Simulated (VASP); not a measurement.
# NaCl in VASP: further runs

Runs on NaCl. Level: PBE. Tasks: single point.

All numbers are computed with VASP 6.6.1; they aren't measurements. Logs are shortened: lines on timing, memory, paths and dates and some standing lists are left out, and cuts for length are marked.

## 1. The cell of the first run

The cell holds a slab with vacuum, 24 atoms: a = 7.957 Å, b = 5.627 Å, c = 22.947 Å, α = 90.00°, β = 90.00°, γ = 90.00°.

## 2. Single point, PBE

Input file INCAR:

```
SYSTEM = NaCl
PREC = Accurate
ENCUT = 520
EDIFF = 1E-6
ISMEAR = -1
SIGMA = 0.05
LREAL = Auto
LASPH = .True.
NELM = 60
ALGO = Normal
ISIF = 2
LWAVE = .False.
LCHARG = .False.
GGA = PE
NBANDS = 102
```

Input file KPOINTS:

```
Automatic mesh
0
Gamma
  1 2 1
  0 0 0
```

Input file POSCAR:

```
NaCl
1.0
    7.9573550000      0.0000000000      0.0000000000
    0.0000000000      5.6267000000      0.0000000000
    0.0000000000      0.0000000000     22.9466940000
Na Cl
12 12
Direct
    0.0000000000      0.0000000000      0.0435792624
    0.7515939656      0.4897364352      0.1197122339
    0.2354928239      0.5053406082      0.1203484912
    0.5000028276      0.0000000000      0.0435792624
    0.4924374996     -0.0342829723      0.2050012085
    0.2246600786      0.5272539855      0.3067195649
    0.7133274813      0.5386105533      0.2872701401
   -0.0086712230      0.0650825528      0.2061909223
   -0.0225954479      0.0254500862      0.3948106860
    0.7728070446      0.4897186628      0.4659364003
    0.3038572490      0.4390317593      0.4776287164
    0.4950514335     -0.0306751737      0.4127653421
    0.2245092748      0.0221977358      0.1186009627
    0.5000028276      0.4999911138      0.0435792624
    0.0000000000      0.4999911138      0.0435792624
    0.7428724746     -0.0589510726      0.1212680136
    0.7517322025      0.0126184087      0.2808116934
    0.0038203649      0.5427159792      0.2061647748
    0.4792798612      0.4697780226      0.2093939981
    0.2503470060      0.0292178364      0.3155312918
    0.2370511307      0.0145022838      0.4850633385
    0.5081085361      0.5103701992      0.3849051197
    0.0299848379      0.4985870937      0.4043545445
    0.7362371039     -0.0535127162      0.4875822199
```

Potentials or basis: VASP PAW PBE potentials, release 64 (Na_pv, Cl).

Run with:

```sh
$ cat potpaw_PBE.64/Na_pv/POTCAR potpaw_PBE.64/Cl/POTCAR > POTCAR
$ mpirun -np 1 vasp_std > vasp.out
```

OUTCAR:

```text
SYSTEM = NaCl
   PREC = Accurate
   ENCUT = 520
   EDIFF = 1E-6
   ISMEAR = -1
   LREAL = Auto
   LASPH = .True.
   NELM = 60
   ISIF = 2
   GGA = PE

 ion  position               nearest neighbor table
   1  0.000  0.000  0.044-  13 2.48
   2  0.752  0.490  0.120-  16 2.54  15 2.64  14 2.66
   3  0.235  0.505  0.120-  15 2.57  18 2.71  13 2.72
   4  0.500  0.000  0.044-  16 2.65
   5  0.492  0.966  0.205-  17 2.71
   6  0.225  0.527  0.307-  23 2.73
   7  0.713  0.539  0.287-  19 2.61  17 2.69
   8  0.991  0.065  0.206-  17 2.58  18 2.69
   9  0.977  0.025  0.395-  23 2.70
  10  0.773  0.490  0.466-  23 2.49  24 2.63
  11  0.304  0.439  0.478-  21 2.45  22 2.71
  12  0.495  0.969  0.413-  24 2.58  21 2.65  22 2.66
  13  0.225  0.022  0.119-   1 2.48   3 2.72
  14  0.500  0.500  0.044-   2 2.66
  15  0.000  0.500  0.044-   3 2.57   2 2.64
  16  0.743  0.941  0.121-   2 2.54   4 2.65
  17  0.752  0.013  0.281-   8 2.58   7 2.69   5 2.71
  18  0.004  0.543  0.206-   8 2.69   3 2.71
  19  0.479  0.470  0.209-   7 2.61
  20  0.250  0.029  0.316-
  21  0.237  0.015  0.485-  11 2.45  12 2.65
  22  0.508  0.510  0.385-  12 2.66  11 2.71
  23  0.030  0.499  0.404-  10 2.49   9 2.70   6 2.73
  24  0.736  0.946  0.488-  12 2.58  10 2.63

  LATTYP: Found a simple orthorhombic cell.
 ALAT       =     5.6267000000
 B/A-ratio  =     1.4142134821
 C/A-ratio  =     4.0781797501

  Lattice vectors:

 A1 = (   0.0000000000,  -5.6267000000,   0.0000000000)
 A2 = (   7.9573550000,   0.0000000000,   0.0000000000)
 A3 = (   0.0000000000,   0.0000000000,  22.9466940000)

Analysis of symmetry for initial positions (statically):
=====================================================================
 Subroutine PRICEL returns:
 Original cell was already a primitive cell.

 Routine SETGRP: Setting up the symmetry group for a
 simple orthorhombic supercell.

 Subroutine GETGRP returns: Found  1 space group operations
 (whereof  1 operations were pure point group operations)
 out of a pool of  8 trial point group operations.

The static configuration has the point symmetry C_1 .

Analysis of symmetry for dynamics (positions and initial velocities):
=====================================================================
 Subroutine PRICEL returns:
 Original cell was already a primitive cell.

 Routine SETGRP: Setting up the symmetry group for a
 simple orthorhombic supercell.

[... 135 lines left out ...]
   PSTRESS=    0.0 pullay stress
   NELECT =     168.0000    total number of electrons
   NUPDOWN=      -1.0000    fix difference up-down
   EMIN   =  10.00;   EMAX   =-10.00  energy-range for DOS
   EFERMI =   0.00;   METHOD = LEGACY
   ISMEAR =    -1;   SIGMA  =   0.05  broadening in eV -4-tet -1-fermi 0-gaus
   EFERMI_NEDOS =   21; number of points for ismear=-14 and -15
   IALGO  =     38    algorithm
   IMIX   =      4    mixing-type and parameters
     AMIX     =   0.40;   BMIX     =  1.00
     AMIX_MAG =   1.60;   BMIX_MAG =  1.00
  volume/ion in A,a.u.               =      42.81       288.89
  Fermi-wavevector in a.u.,A,eV,Ry     =   0.895221  1.691723 10.903996  0.801421
  Thomas-Fermi vector in A             =   2.017526
   LORBIT       =      0    0 simple, 1 ext, 2 COOP (PROOUT), +10 PAW based schemes
   GGA     = PE    functional components
   LHFCALC =     F    Hartree Fock is set to
   AEXX    =    0.0000 exact exchange contribution
   IVDW    =     0    specifies the selected vdW correction
   LEPSILON=     F    determine dielectric tensor
   LRPA    =     F    only Hartree local field effects (RPA)
 non-spin polarized calculation
  energy-cutoff  :      520.00
  volume of cell :     1027.41
 maximum number of plane-waves:     27632
 NGX is ok and might be reduce to    60
   NGX = 29   NGY = 21   NGZ = 85

 number of electron     167.9999968 magnetization

 Free energy of the ion-electron system (eV)
  ---------------------------------------------------
  ext. energy  EPLUGINS =         0.00000000
  ---------------------------------------------------
  free energy    TOTEN  =       -77.62199487 eV

  energy without entropy =      -77.62199487  energy(sigma->0) =      -77.62199487

 E-fermi :  -1.8720     XC(G=0):  -4.7635

 val. band max:       -3.0864039502   @ k =   0.0000   0.0000   0.0000
 cond. band min:       1.1904488899   @ k =   0.0000   0.0000   0.0000
 fundamental gap:      4.2768528401
 Fermi energy:        -1.8720133675

 k-point     1 :       0.0000    0.0000    0.0000
  band No.  band energies     occupation
      1     -25.0922      2.00000
      2     -25.0758      2.00000
      3     -25.0374      2.00000
      4     -25.0230      2.00000
      5     -25.0116      2.00000
      6     -24.9884      2.00000
[... 88 lines left out ...]
     95       4.2107      0.00000
     96       4.2599      0.00000

 k-point     2 :       0.0000    0.5000    0.0000
  band No.  band energies     occupation
      1     -25.0922      2.00000
      2     -25.0758      2.00000
      3     -25.0375      2.00000
      4     -25.0231      2.00000
      5     -25.0132      2.00000
      6     -24.9898      2.00000
[... 88 lines left out ...]
     95       4.0779      0.00000
     96       4.3686      0.00000
 [bands above 96 left out]

------------------------ aborting loop because EDIFF is reached ----------------------------------------

  FORCE on cell =-STRESS in cart. coord.  units (eV):
  Direction    XX          YY          ZZ          XY          YZ          ZX
  --------------------------------------------------------------------------------------
  -------------------------------------------------------------------------------------
  Total       11.7284664      0.4622782      3.1667265     -0.0391200      0.9272080      0.1750775
  in kB       18.2898100      0.7208940      4.9383120     -0.0610052      1.4459229      0.2730224
  external PRESSURE =       7.9830053 kB  Pullay stress =       0.0000000 kB

 VOLUME and BASIS-vectors are now :
 -----------------------------------------------------------------------------
  energy-cutoff  :      520.00
  volume of cell :     1027.41
      direct lattice vectors                 reciprocal lattice vectors
     7.957355000  0.000000000  0.000000000     0.125669899  0.000000000  0.000000000
     0.000000000  5.626700000  0.000000000     0.000000000  0.177724066  0.000000000
     0.000000000  0.000000000 22.946694000     0.000000000  0.000000000  0.043579262

 POSITION                                       TOTAL-FORCE (eV/Angst)
 -----------------------------------------------------------------------------------
      0.00000      0.00000      1.00000        -0.387954     -0.057945     -0.271496
      5.98070      2.75560      2.74700        -0.098270     -0.395421      0.134806
      1.87390      2.84340      2.76160         0.311473      0.119982      0.086263
      3.97870      0.00000      1.00000        -0.127564      0.016990      0.053595
      3.91850      5.43380      4.70410        -0.191081      0.172829      0.139469
      1.78770      2.96670      7.03820         0.139801     -0.031242     -0.169387
[... 16 lines left out ...]
      0.23860      2.80540      9.27860        -0.012427      0.185950     -0.295466
      5.85850      5.32560     11.18840         0.200188      0.387487     -0.057629
 -----------------------------------------------------------------------------------
    total drift:                                0.001535      0.004271      0.002876

  FREE ENERGIE OF THE ION-ELECTRON SYSTEM (eV)
  ---------------------------------------------------
  free  energy   TOTEN  =       -77.6219948670 eV

  energy  without entropy=      -77.6219948669  energy(sigma->0) =      -77.62199487
```

Run time: 7.7 min. Hardware: 1 thread of Intel Xeon Platinum 8259CL at 2.50GHz (Skylake/Cascade Lake), shared host; peak memory 0.88 GiB.

What came out:

```yaml
Free_energy: -77.6220 eV
Largest_force: 0.893 eV/Å
Band_gap_on_the_k_mesh: 4.28 eV
```

Forces in eV/Å, atoms in the order of the input:
```
Na  -0.388 -0.058 -0.271
Na  -0.098 -0.395  0.135
Na   0.311  0.120  0.086
Na  -0.128  0.017  0.054
Na  -0.191  0.173  0.139
Na   0.140 -0.031 -0.169
Na   0.271 -0.232  0.074
Na   0.234 -0.293  0.039
Na   0.286 -0.290  0.048
Na  -0.305 -0.146  0.292
Na  -0.262  0.742 -0.061
Na  -0.325  0.225 -0.466
Cl   0.698 -0.204  0.355
Cl  -0.124 -0.087 -0.347
Cl  -0.154 -0.091 -0.635
Cl  -0.008  0.891 -0.057
Cl  -0.097  0.126  0.659
Cl  -0.140 -0.050  0.413
Cl  -0.104  0.126 -0.079
Cl  -0.069 -0.196 -0.238
Cl  -0.013 -0.644  0.187
Cl   0.277 -0.276  0.196
Cl  -0.012  0.186 -0.295
Cl   0.200  0.387 -0.058
```

Caveat: the k points lie up to 0.79 Å⁻¹ apart.

(Part 1 of 2 ends here.)
